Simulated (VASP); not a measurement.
A run of VASP 6.6.1:

INCAR

```
ALGO = Fast
EDIFF = 1E-6
EDIFFG = -0.05
ENCUT = 600
GGA = PE
IBRION = 2
ISIF = 3
ISMEAR = 0
LASPH = True
LCHARG = False
LREAL = False
LWAVE = False
NELM = 100
NSW = 100
PREC = Accurate
SIGMA = 0.1
```

Contents of KPOINTS:

```
k-points
0
Gamma
  6 6 6
```

The input POSCAR:

```
CsO2
1.0
   -2.2385000000      2.2385000000      3.6750000000
    2.2385000000     -2.2385000000      3.6750000000
    2.2385000000      2.2385000000     -3.6750000000
Cs O
1 2
Direct
    0.0000000000      0.0000000000      0.0000000000
    0.4189000000      0.4189000000      0.0000000000
    0.5811000000      0.5811000000      0.0000000000
```

Potentials or basis: VASP PAW PBE potentials, release 64 (Cs_sv, O).

Run with:

```bash
$ cat potpaw_PBE.64/Cs_sv/POTCAR potpaw_PBE.64/O/POTCAR > POTCAR
$ mpirun -np 1 vasp_std > vasp.out
```

Hardware: 1 thread of Intel(R) Xeon(R) Platinum 8488C (Sapphire Rapids), with other jobs on the host.

Task: Estimate the wall time of this run.

Result: Run time: 3.5 min on 1 thread of Intel(R) Xeon(R) Platinum 8488C (Sapphire Rapids), with other jobs on the host, peak memory 0.27 GiB. Counts: scf iterations 121, k points 30, ion steps 10.
